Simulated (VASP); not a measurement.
# MnRh: convergence, energy along a vibration (SMASS = -2)

MnRh, atoms displaced along the mode, 2 atoms in the cell. R2SCAN, energy along a line of displacements; PAW potentials Rh, Mn (PBE set). VASP 6.6.1.

Wanted: harmonic frequency within 1 %.

Mode: optical mode at Gamma along [111]; Step along the mode (Å): 0.02.

POSCAR:
```
MnRh
1.0
    3.0440000000      0.0000000000      0.0000000000
    0.0000000000      3.0440000000      0.0000000000
    0.0000000000      0.0000000000      3.0440000000
Rh Mn
1 1
Direct
    0.4947188186      0.4947188186      0.4947188186
    0.0098922817      0.0098922817      0.0098922817

    0.0040189790   0.0040189790   0.0040189790
   -0.0075280264  -0.0075280264  -0.0075280264
```

The series start from k mesh: 6 × 6 × 6; Cutoff (eV): 360; Step along the mode (Å): 0.02; Electronic threshold (eV): 1e-7; Smearing width (eV): 0.15; Precision and projection: Accurate, reciprocal space. Each series keeps the choices made before it, and each single choice may use up half of a tolerance.

## k mesh

| k mesh | Harmonic frequency (THz) |
|---|---|
| 3 × 3 × 3 | 6.662 |
| 4 × 4 × 4 | 7.099 |
| 5 × 5 × 5 | 6.442 |
| 6 × 6 × 6 | 6.865 |
| 8 × 8 × 8 | 6.458 |
| 10 × 10 × 10 | 6.747 |
| 13 × 13 × 13 (reference) | 6.723 |

Chosen: 10 × 10 × 10, the loosest value from which every tighter one stays within half of the tolerance.

## Cutoff (eV)

| Cutoff (eV) | Harmonic frequency (THz) |
|---|---|
| 190 | 5.336 |
| 230 | 6.739 |
| 270 | 6.863 |
| 320 | 6.804 |
| 360 | 6.747 |
| 410 (reference) | 6.755 |

Chosen: 360.

## All choices together

| Input | Harmonic frequency (THz) |
|---|---|
| defaults on a coarse mesh (naive) | 6.177 |
| chosen settings | 6.747 |
| reference settings throughout | 6.732 |

The chosen settings stay within the tolerance of the reference run, but the reference itself isn't shown to be converged in: Electronic threshold (eV), Smearing width (eV).

## The input

INCAR:
```
METAGGA = R2SCAN ; LMIXTAU = True
PREC = Accurate ; ENCUT = 360
EDIFF = 1E-7 ; ALGO = Normal
LREAL = False ; LASPH = True
ISMEAR = 1 ; SIGMA = 0.15
ISYM = 0 ; LWAVE = False
LCHARG = False ; IBRION = 0
SMASS = -2 ; POTIM = 1
NSW = 9 ; NELMIN = 4
KPAR = 2 ; ISPIN = 2
MAGMOM = 0.6 4
```

KPOINTS:
```
Automatic mesh
0
Gamma
  10 10 10
  0 0 0
```

Commands:
```
cat potpaw_PBE.64/Rh/POTCAR potpaw_PBE.64/Mn/POTCAR > POTCAR
mpirun -np 2 vasp_std > vasp.out
```

Limits: NELMIN = 4 forces that many electronic steps, so a loose EDIFF looks better here than it is.

The chosen input took VASP 6.6.1 787 s on 2 cores (AMD EPYC 9R45 (Zen 5)), a shared host.

## An input that fails: SMASS left out, so the atoms move under their forces

It runs to its end, but against the unchanged starting input it is off by 1.9 % in the harmonic frequency.

Changes against the starting input:
```
- SMASS = -2
```
